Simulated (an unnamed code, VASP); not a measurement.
## CdO (Monteponite): VASP beside the unnamed code

One calculation is typed for both programs; each brings its own data sets and cutoff. How far apart do they land? The cell is taken from a series of VASP runs on this material, whose earlier steps may have relaxed, scaled or displaced it; both programs get it as it stands.

Program: the unnamed code. Level of theory: plane waves, with VASP 6.6.1 beside it; zone-centre phonons at PBEsol and zone-centre phonons at PBE. Results are calculated unless marked as measured.

### 1. Starting point

The structure is cubic, space group Fm-3m (No. 225). The conventional cell has a = 4.707 Å, b = 4.707 Å, c = 4.707 Å, α = 90.00°, β = 90.00°, γ = 90.00°. Nearest to Cd lie 6 O at 2.35 Å. O has 6 Cd at 2.35 Å nearest. Farther neighbours and most contacts between anions are not listed.

Structure file:

```cif
data_structure
_symmetry_space_group_name_H-M 'Fm-3m'
_symmetry_Int_Tables_number 225
_cell_length_a 4.7070
_cell_length_b 4.7070
_cell_length_c 4.7070
_cell_angle_alpha 90.000
_cell_angle_beta 90.000
_cell_angle_gamma 90.000
_cell_volume 104.29
loop_
_atom_site_label
_atom_site_type_symbol
_atom_site_symmetry_multiplicity
_atom_site_Wyckoff_symbol
_atom_site_fract_x
_atom_site_fract_y
_atom_site_fract_z
_atom_site_occupancy
Cd1 Cd 4 a 0.00000 0.00000 0.00000 1
O1 O 4 b 0.50000 0.00000 0.00000 1
```

### 2. The unnamed code: zone-centre phonons, PBEsol

The unnamed code runs on its default PAW (the set named soft_2) files.

Second derivatives magnify differences that forces hide, and they need a tight electronic threshold.

input.yaml

```yaml
crystal:
  lattice:
    - [0.0, 2.3535214547, 2.3535214547]
    - [2.3535214547, 0.0, 2.3535214547]
    - [2.3535214547, 2.3535214547, 0.0]
  atoms:
    - { symbol: Cd, position: [0.0, 0.0, 0.0] }
    - { symbol: O, position: [0.5, 0.5, 0.5] }
hamiltonian:
  xc: pbesol
  pseudopotentials: { kind: paw }
kpoints:
  mp_grid: { grid: [12, 12, 12] }
scf:
  occupations: { method: gaussian, width: 0.05 }
phonons:
  method: dfpt
  qpoints: [[0, 0, 0]]
```

Started as:

```bash
$ dft run input.yaml --threads 4 --pin off --max-ram 9216MiB --backend cpu --events-out ev --progress --plain --runs-dir out
```

Numbers of over 12 decimals in the logs are rounded to 6 here.

What it wrote:

```text
Engine: dft, aarch64-unknown-linux-gnu
Pseudopotentials: kind: paw
Pseudopotential: Cd, paw, valence charge 20, recommended cutoff 420 eV (normal), Cd.paw
Pseudopotential: O, paw, valence charge 6, recommended cutoff 420 eV (normal), O.paw
Functional definition: PBEsol
  exchange = pbesol_x
  correlation = pbesol_c
Crystal: 2 atoms, lattice volume = 26.073 Å³
Basis set: ecut = 420 eV, 531 PW (Γ), exchange–correlation on 48×48×48 points (8 copies of the dense FFT grid, shifted against one another)
Bands: 17, of which v1, the nominal top of the filled ones, is band 13 counted from 1 (12 counted from 0)
Symmetry: 48 space group operations
k-points: 163 of 1728 (irreducible under 8 space group operations, time reversal used)
Non-local potential: Cd, projectors of the file, l = 0: 3, l = 1: 2, l = 2: 2, l = 3: 1
Non-local potential: O, projectors of the file, l = 0: 2, l = 1: 2, l = 2: 1
PAW form: soft (Blöchl's): semilocal exchange-correlation on the pseudo side does not see the compensation charge
PAW frozen core: Cd, regenerated for the run's functional, and the local potential with it (the file was generated under x = pbe(κ = 0.804, μ = 0.219515), c = pbe(β = 0.066725))
PAW frozen core: O, regenerated for the run's functional, and the local potential with it (the file was generated under x = pbe(κ = 0.804, μ = 0.219515), c = pbe(β = 0.066725))
PAW one-centre angular grid: Cd, 590 points (default); XC on 64 Gauss nodes
PAW one-centre angular grid: O, 110 points (default); XC on 64 Gauss nodes
Initial density: superposition of atomic densities (neutral atoms: chi_scale 0, normalization atom), corrected by the library's trained network
Initial wavefunctions: pseudopotential atomic-orbital guess
Functional: x = pbesol(κ = 0.804, μ = 0.123457), c = pbesol(β = 0.046)
SCF iter   1: F=—  HF=-8744.498114 eV  |F-HF|=—  |Δ(HF+E_count)|=         —  Δρ=1.62e-2  dr2=5.82e-2  ethr=1.77e-3  ⟨swp⟩=5.2  Hψ=12472  notcnv=0
preconditioner: auto → none  [insulator: Δε(μ)=0.194 eV  Ē_g=15.199 eV  σ=0.050 eV  W_gap=0.92  n_scr=14 (ndim 8)  ℏωp=30.9 eV  f_vac=0.002  D(μ)=0.07/eV (n_scr^D=0)  ε∞_Penn≈5.1]
SCF iter   2: F=—  HF=-8744.485205 eV  |F-HF|=—  |Δ(HF+E_count)|=   1.29e-2  Δρ=5.52e-3  dr2=8.54e-3  ethr=2.24e-4  ⟨swp⟩=2.0  Hψ=4722  notcnv=0
SCF iter   3: F=—  HF=-8744.483317 eV  |F-HF|=—  |Δ(HF+E_count)|=   1.89e-3  Δρ=1.47e-3  dr2=3.48e-4  ethr=3.28e-5  ⟨swp⟩=2.1  Hψ=3763  notcnv=0
SCF iter   4: F=—  HF=-8744.483207 eV  |F-HF|=—  |Δ(HF+E_count)|=   1.09e-4  Δρ=3.99e-4  dr2=2.08e-5  ethr=1.34e-6  ⟨swp⟩=2.7  Hψ=5244  notcnv=0
SCF iter   5: F=—  HF=-8744.483197 eV  |F-HF|=—  |Δ(HF+E_count)|=   1.02e-5  Δρ=2.44e-5  dr2=6.54e-8  ethr=7.99e-8  ⟨swp⟩=2.1  Hψ=4218  notcnv=0
SCF iter   6: F=—  HF=-8744.483201 eV  |F-HF|=—  |Δ(HF+E_count)|=   4.29e-6  Δρ=4.97e-6  dr2=3.89e-9  ethr=2.52e-10  ⟨swp⟩=2.0  Hψ=4239  notcnv=0
SCF iter   7: F=—  HF=-8744.483201 eV  |F-HF|=—  |Δ(HF+E_count)|=  4.62e-10  Δρ=2.87e-7  dr2=1.28e-11  ethr=1.50e-11  ⟨swp⟩=2.2  Hψ=4208  notcnv=0
SCF iter   8: F=-8744.483201 eV  HF=-8744.483201 eV  |F-HF|=0.00e0  |Δ(HF+E_count)|=  5.46e-12  Δρ=2.37e-8  dr2=9.09e-14  ethr=1.00e-12  ⟨swp⟩=4.6  Hψ=9313  notcnv=0
SCF 1 converged in 8 iterations: F = -8744.483201 eV  dr2 = 9.09e-14
  greatest PAW one-centre occupation: 1.000 electrons in one spin orbital (limit 2), on the Cd atom at site 0 (counted from 0), in its partial waves of l = 0
DFPT response loops at Γ: preconditioner auto → Kerker (q_TF=auto, 2.727 Å⁻¹) (partly filled bands, converged f_vac=0.000); β = 1.00, the filter's whole step (`scf.mixing.beta` (0.50) is not read by the response loops under this deck's `scf.mixing.preconditioner`; to damp them name `kerker` or `kerker_dos`, under which they read `scf.mixing.beta`, and type it under 1.00, their step now; both keys bind the ground state too); Broyden in place of MSR1
SCF converged after 8 iterations
Free energy (F): -8744.483201 eV
Harris-Foulkes:  -8744.483201 eV  (|F-HF|=0.00e0)
Internal energy: -8744.483116 eV  (E = F + TS)
E sigma→0 (E₀):  -8744.483158 eV
Entropy (-TS):   -0.000085 eV (-0.043 meV/atom)
Fermi energy:    12.486397 eV
--- Per-component energies (eV) ---
  E_band       = -357.020150
  E_kinetic    = 678.547140
  E_local      = -3043.939511  (includes V_loc(G=0)·N_el)
  E_nonlocal   = 87.208360
  E_hartree    = 1406.484838
  E_xc         = -247.694485
  E_vxc        = -313.751835  (∫ρ·V_xc dr)
  E_paw        = -4167.787251  (= ΣΔE_a)
  E_vpaw       = -578.056360  (= ΣTr[D̂ρ^β])
  E_aug_tail   = 0.002376  (compensation charges beyond the density's cutoff)
  E_ewald      = -3457.681831
  E_core_change = 0.377248  (= ΣΔE_core)
  E_smearing   = -0.000085  (= −TS)
  E_closure    = 0.000000  (closes the sum)
  Σ components = -8744.483201   (vs F -8744.483201, Δ=0.00e0)
--- Band table (eV; the first three rows and the last of 163) ---
  k-point 0: bands = [... 9 lower, 6.0892, 11.0635, 11.0635, 11.0635, 11.9120, 26.7336, 29.2881, 29.2881]
  k-point 1: bands = [... 9 lower, 6.0379, 10.3445, 11.1637, 11.1637, 12.7323, 26.0178, 28.5625, 28.6606]
  k-point 2: bands = [... 9 lower, 6.0014, 9.5160, 11.4283, 11.4283, 13.8769, 24.2809, 27.4181, 27.4181]
  k-point 162: bands = [... 9 lower, 6.6870, 9.4226, 9.4226, 10.5443, 18.3383, 21.2021, 21.2021, 23.0257]
--- Phonons (Γ-DFPT): 2 representative perturbations + reference, on 163 of 1728 k-points (Σ response iterations 8) ---
  k mesh reduced under 8 symmetry operations, with k and −k counted as one. Each operation leaves every solved perturbation unchanged. A smaller set is not used because it would not reduce the number of displacements times k-points to solve
  ASR residual: 1.965e-5 → 0.000e0 eV/Å²; symmetrization residual: 1.686e-6 eV/Å²
  ASR residual per site (eV/Å²): 2.50e-6 1.96e-5
  Γ frequencies (cm⁻¹): 0.00 0.00 0.00 243.45 243.45 243.45
  non-analytic LO–TO correction: not included (Born effective charges unavailable; polar crystals: no LO–TO splitting at Γ)
--- Phonons (arbitrary-q DFPT): 1 explicit q-point ---
  q = [0, 0, 0] (of the zone-centre solve; hermiticity 1.10e-6, symmetrization 1.58e-12): -0.00 0.00 0.00 243.45 243.45 243.45
  sum rule: each row above includes the acoustic sum rule's correction from the zone centre's row sums; it moved no ω² by more than (0.58 cm⁻¹)²
```

Run time: 5.7 s. Hardware: 4 threads of Arm Neoverse V1, shared host; peak memory 0.48 GiB; 21 s of CPU time.

### 3. VASP: zone-centre phonons, PBEsol

The same cell, functional, mesh and smearing now go to VASP, with its own data sets and cutoff.

Lines of VASP's logs that name or quote its potential files are left out.

INCAR

```
SYSTEM = CdO
PREC = Accurate
ENCUT = 520
EDIFF = 1E-08
NELM = 100
ISMEAR = 0
SIGMA = 0.05
LREAL = .FALSE.
ALGO = Normal
GGA = PS
NBANDS = 15
LORBIT = 11
LWAVE = .FALSE.
LCHARG = .FALSE.
KPAR = 4
IBRION = 8
ISIF = 2
```

POSCAR

```
CdO
1.0
    0.0000000000      2.3535214547      2.3535214547
    2.3535214547      0.0000000000      2.3535214547
    2.3535214547      2.3535214547      0.0000000000
Cd O
1 1
Direct
    0.0000000000      0.0000000000      0.0000000000
    0.5000000000      0.5000000000      0.5000000000
```

KPOINTS

```
Automatic mesh
0
Gamma
12 12 12
0 0 0
```

The projector-augmented-wave data sets are Cd and O (PBE family, release 64).

Started as:

```bash
$ mpirun -np 4 vasp_std
```

What it wrote:

```text
[banner, memory and clock lines left out]
running    4 mpi-ranks, on    1 nodes
 distrk:  each k-point on    1 cores,    4 groups
 distr:  one band on    1 cores,    1 groups

 POSCAR found type information on POSCAR CdO
 POSCAR found :  2 types and       2 ions
|                                                                             |
|               ----> ADVICE to this user running VASP <----                  |
|                                                                             |
|     You enforced a specific xc type in the INCAR file but a different       |
|     [... a line on the potential file left out ...]
|     I HOPE YOU KNOW WHAT YOU ARE DOING!                                     |
|                                                                             |

 LDA part: xc-table for (Slater+PW92), standard interpolation
 POSCAR, INCAR and KPOINTS ok, starting setup
 FFT: planning ... GRIDC
 FFT: planning ... GRID_SOFT
 FFT: planning ... GRID
 WAVECAR not read
 entering main loop
       N       E                     dE             d eps       ncg     rms          rms(c)
DAV:   1     0.112444403831E+03    0.11244E+03   -0.10530E+04  2296   0.123E+03
DAV:   2    -0.659242788189E+01   -0.11904E+03   -0.10958E+03  2433   0.298E+02
DAV:   3    -0.100665272368E+02   -0.34741E+01   -0.34674E+01  2510   0.559E+01
DAV:   4    -0.100751202227E+02   -0.85930E-02   -0.85928E-02  2699   0.276E+00
DAV:   5    -0.100751439638E+02   -0.23741E-04   -0.23741E-04  2713   0.128E-01    0.988E+00
DAV:   6    -0.857577271419E+01    0.14994E+01   -0.44164E+00  2959   0.381E+01    0.896E+00
DAV:   7    -0.852895492094E+01    0.46818E-01   -0.59955E-01  2237   0.778E+00    0.470E+00
DAV:   8    -0.850793148174E+01    0.21023E-01   -0.10988E-01  2244   0.298E+00    0.646E-01
DAV:   9    -0.850403177908E+01    0.38997E-02   -0.79301E-03  2503   0.928E-01    0.132E-01
DAV:  10    -0.850400065441E+01    0.31125E-04   -0.11028E-03  2272   0.331E-01    0.505E-02
DAV:  11    -0.850402392297E+01   -0.23269E-04   -0.44798E-05  2657   0.691E-02    0.122E-02
DAV:  12    -0.850402153593E+01    0.23870E-05   -0.64892E-06  2647   0.336E-02    0.367E-03
DAV:  13    -0.850402144191E+01    0.94023E-07   -0.33831E-07  2384   0.663E-03    0.124E-03
DAV:  14    -0.850402137607E+01    0.65836E-07   -0.83341E-08  2538   0.275E-03    0.496E-04
DAV:  15    -0.850402137414E+01    0.19249E-08   -0.30329E-09  1339   0.550E-04
   1 F= -.85040214E+01 E0= -.85039784E+01  d E =-.860303E-04
 Linear response reoptimize wavefunctions to high precision
DAV:   1    -0.850402137535E+01   -0.12051E-08   -0.33325E-10  1500   0.183E-04
DAV:   2    -0.850402137530E+01    0.48658E-10   -0.13822E-11  1227   0.369E-05
 Linear response DOF=           2
 Linear response progress:
  Degree of freedom:   1/  2
       N       E                     dE             d eps       ncg     rms          rms(c)
RMM:   1    -0.428351009101E+00   -0.42835E+00   -0.20412E-01  7455   0.349E+00
RMM:   2    -0.427111779631E+00    0.12392E-02   -0.32807E-03  7410   0.432E-01    0.938E-02
RMM:   3    -0.426475855612E+00    0.63592E-03   -0.10487E-04  8166   0.747E-02    0.478E-02
RMM:   4    -0.425860742214E+00    0.61511E-03   -0.60065E-05  8038   0.577E-02    0.105E-02
RMM:   5    -0.425730979003E+00    0.12976E-03   -0.87324E-07  7449   0.902E-03    0.250E-03
RMM:   6    -0.425736281514E+00   -0.53025E-05   -0.12725E-07  8024   0.257E-03    0.509E-04
RMM:   7    -0.425739522817E+00   -0.32413E-05   -0.70585E-09  8264   0.593E-04    0.134E-04
RMM:   8    -0.425739378253E+00    0.14456E-06   -0.61668E-09  8402   0.132E-04    0.666E-05
RMM:   9    -0.425739177324E+00    0.20093E-06   -0.55506E-09  8438   0.867E-05    0.238E-05
RMM:  10    -0.425739010901E+00    0.16642E-06   -0.59004E-09  8402   0.685E-05    0.800E-06
RMM:  11    -0.425739034265E+00   -0.23364E-07   -0.60142E-09  8220   0.555E-05    0.272E-07
RMM:  12    -0.425739034922E+00   -0.65692E-09   -0.11418E-08  5086   0.475E-05    0.159E-07
 first order change of Fermi-energy  -0.50659E-03
 force on displaced ion       1 direction 1 :  -3.464   0.000   0.000
 Linear response progress:
  Degree of freedom:   2/  2
       N       E                     dE             d eps       ncg     rms          rms(c)
RMM:   1    -0.357708831474E+00   -0.35771E+00    0.34587E-01  9473   0.356E+00
RMM:   2    -0.356406349910E+00    0.13025E-02   -0.19803E-03  7370   0.400E-01    0.912E-02
RMM:   3    -0.357216044591E+00   -0.80969E-03   -0.15317E-04  7326   0.866E-02    0.516E-02
RMM:   4    -0.358294537184E+00   -0.10785E-02   -0.15161E-04  7351   0.862E-02    0.129E-02
RMM:   5    -0.358273789725E+00    0.20747E-04   -0.33145E-06  7928   0.163E-02    0.213E-03
RMM:   6    -0.358268751179E+00    0.50385E-05   -0.47287E-08  8088   0.143E-03    0.136E-03
RMM:   7    -0.358264742497E+00    0.40087E-05   -0.17375E-08  7970   0.758E-04    0.123E-04
RMM:   8    -0.358264545383E+00    0.19711E-06   -0.11279E-08  8142   0.159E-04    0.500E-05
RMM:   9    -0.358263987209E+00    0.55817E-06   -0.10645E-08  8169   0.113E-04    0.148E-05
RMM:  10    -0.358263841172E+00    0.14604E-06   -0.10719E-08  7921   0.688E-05    0.636E-06
RMM:  11    -0.358263851657E+00   -0.10485E-07   -0.24542E-09  6858   0.530E-05    0.561E-07
RMM:  12    -0.358263851930E+00   -0.27365E-09   -0.66525E-10  3805   0.492E-05    0.229E-07
 first order change of Fermi-energy   0.20321E-02
 force on displaced ion       2 direction 1 :  -3.464   0.000   0.000
 Linear response finished
```

OUTCAR, selected parts (step 3):

```text
ion  position               nearest neighbor table
   1  0.000  0.000  0.000-   2 2.35   2 2.35   2 2.35   2 2.35   2 2.35   2 2.35
   2  0.500  0.500  0.500-   1 2.35   1 2.35   1 2.35   1 2.35   1 2.35   1 2.35

  LATTYP: Found a face centered cubic cell.
 ALAT       =     4.7070429094

 Subroutine GETGRP returns: Found 48 space group operations
 (whereof 48 operations were pure point group operations)

The static configuration has the point symmetry O_h .

 Found     72 irreducible k-points:

   k-points           NKPTS =     72   k-points in BZ     NKDIM =     72   number of bands    NBANDS=     15

   dimension x,y,z NGX =    28 NGY =   28 NGZ =   28
   dimension x,y,z NGXF=    56 NGYF=   56 NGZF=   56

   ENCUT  =  520.0 eV  38.22 Ry    6.18 a.u.   6.19  6.19  6.19*2*pi/ulx,y,z

   NELECT =      18.0000    total number of electrons

 k-points in reciprocal lattice and weights: Automatic mesh
   0.00000000  0.00000000  0.00000000       0.001
   0.08333333  0.00000000  0.00000000       0.005
   0.16666667  0.00000000  0.00000000       0.005
   0.25000000  0.00000000  0.00000000       0.005
   0.33333333  0.00000000  0.00000000       0.005
   0.41666667  0.00000000  0.00000000       0.005
   0.50000000  0.00000000  0.00000000       0.002
   0.08333333  0.08333333  0.00000000       0.003
   0.16666667  0.08333333  0.00000000       0.014
[...]
-0.33333333  0.50000000  0.16666667       0.007
  -0.25000000  0.50000000  0.25000000       0.003

 average (electrostatic) potential at core
       1 -37.6247       2 -72.0626

  Total        0.0000945      0.0000945      0.0000945      0.0000000     -0.0000000     -0.0000000
  in kB        0.0058080      0.0058080      0.0058080      0.0000000     -0.0000000     -0.0000000
  external PRESSURE =       0.0058080 kB  Pullay stress =       0.0000000 kB

  energy-cutoff  :      520.00
  volume of cell :       26.07
      direct lattice vectors                 reciprocal lattice vectors
     0.000000000  2.353521455  2.353521455    -0.212447607  0.212447607  0.212447607
     2.353521455  0.000000000  2.353521455     0.212447607 -0.212447607  0.212447607
     2.353521455  2.353521455  0.000000000     0.212447607  0.212447607 -0.212447607

 POSITION                                       TOTAL-FORCE (eV/Angst)
 -----------------------------------------------------------------------------------
      0.00000      0.00000      0.00000        -0.000000     -0.000000     -0.000000
      2.35352      2.35352      2.35352         0.000000      0.000000      0.000000
 -----------------------------------------------------------------------------------
    total drift:                                0.000000      0.000000      0.000000

 Eigenvectors and eigenvalues of the dynamical matrix
 ----------------------------------------------------

   1 f  =    7.774949 THz    48.851446 2PiTHz  259.344388 cm-1    32.154592 meV
             X         Y         Z           dx          dy          dz
      0.000000  0.000000  0.000000    -0.352967    0.000000    0.000000
      2.353521  2.353521  2.353521     0.935636    0.000000    0.000000

   2 f  =    7.774949 THz    48.851446 2PiTHz  259.344388 cm-1    32.154592 meV
             X         Y         Z           dx          dy          dz
      0.000000  0.000000  0.000000     0.000000    0.000000   -0.352967
      2.353521  2.353521  2.353521     0.000000    0.000000    0.935636

   3 f  =    7.774949 THz    48.851446 2PiTHz  259.344388 cm-1    32.154592 meV
             X         Y         Z           dx          dy          dz
      0.000000  0.000000  0.000000    -0.000000    0.352967    0.000000
      2.353521  2.353521  2.353521     0.000000   -0.935636    0.000000

   4 f/i=    0.000168 THz     0.001053 2PiTHz    0.005592 cm-1     0.000693 meV
             X         Y         Z           dx          dy          dz
      0.000000  0.000000  0.000000    -0.000000   -0.935636    0.000000
      2.353521  2.353521  2.353521     0.000000   -0.352967    0.000000

   5 f/i=    0.000168 THz     0.001053 2PiTHz    0.005592 cm-1     0.000693 meV
             X         Y         Z           dx          dy          dz
      0.000000  0.000000  0.000000     0.935636    0.000000    0.000000
      2.353521  2.353521  2.353521     0.352967    0.000000    0.000000

   6 f/i=    0.000168 THz     0.001053 2PiTHz    0.005592 cm-1     0.000693 meV
             X         Y         Z           dx          dy          dz
      0.000000  0.000000  0.000000     0.000000    0.000000    0.935636
      2.353521  2.353521  2.353521     0.000000    0.000000    0.352967

 ELASTIC MODULI CONTR FROM IONIC RELAXATION (kBar)
 Direction    XX          YY          ZZ          XY          YZ          ZX
 --------------------------------------------------------------------------------
 XX           0.0000      0.0000      0.0000      0.0000      0.0000      0.0000
 YY           0.0000      0.0000      0.0000      0.0000      0.0000      0.0000
 ZZ           0.0000      0.0000      0.0000      0.0000      0.0000      0.0000
 XY           0.0000      0.0000      0.0000      0.0000      0.0000      0.0000
 YZ           0.0000      0.0000      0.0000      0.0000      0.0000      0.0000
 ZX           0.0000      0.0000      0.0000      0.0000      0.0000      0.0000
 --------------------------------------------------------------------------------
```

Energies printed during the response cycles are not total energies of the cell.

### 4. Differences

Known differences besides the potentials themselves: the data sets hold 26 valence electrons in the unnamed code (default PAW (the set named soft_2) files) and 18 in VASP; the cutoff is 420 eV in the unnamed code and 520 eV in VASP; the unnamed code makes its cores anew for this functional, VASP keeps those of its PBE data sets; VASP leaves aspherical gradient terms in its spheres out (LASPH is not set), the unnamed code keeps them. Total energies have different zeros and are not compared.

The two programs side by side:

```tsv
quantity	unnamed code	VASP	difference
optical mode 1 to 3 (cm⁻¹)	243.4	259.3	-6.13 %
```

Modes are paired by rising frequency and degeneracy, not by their patterns, so a pair may still set unlike modes beside each other.

### 5. What the set-up changes

Further runs change the set-up of one program: the unnamed code's method, potentials or start, or VASP's data sets, cutoff or form of LDA. The table gives the unnamed code less VASP for each quantity, since a change that brings one quantity closer may part another.

```tsv
run	optical mode 1 to 3 (%)
as above	-6.1
cores kept as stored	-6.1
The unnamed code's all-electron LAPW method	-5.6
The unnamed code's larger PAW set (cutoff 900 eV)	-5.6
norm-conserving potentials (cutoff 1388 eV)	-5.5
```

Wall times of the further runs, in the table's order: the unnamed code 5.7 s, the unnamed code 34 s, the unnamed code 15 s and the unnamed code 29 s, on 4 threads of Arm Neoverse V1, shared host.

[end of part 1 of 2]

[Lines on the potential files, build, host, timing and source positions are cut from VASP's logs without a mark.]

[Logs are printed without paths, hosts, clocks, repeated set-up lines and the standing remarks that a program may print on its own settings, such as how far it seeks lower states.]

[Hosts, paths, dates, database ids (printed as entryN), source tags and the programs' standing remarks are cut or masked in the printed files.]
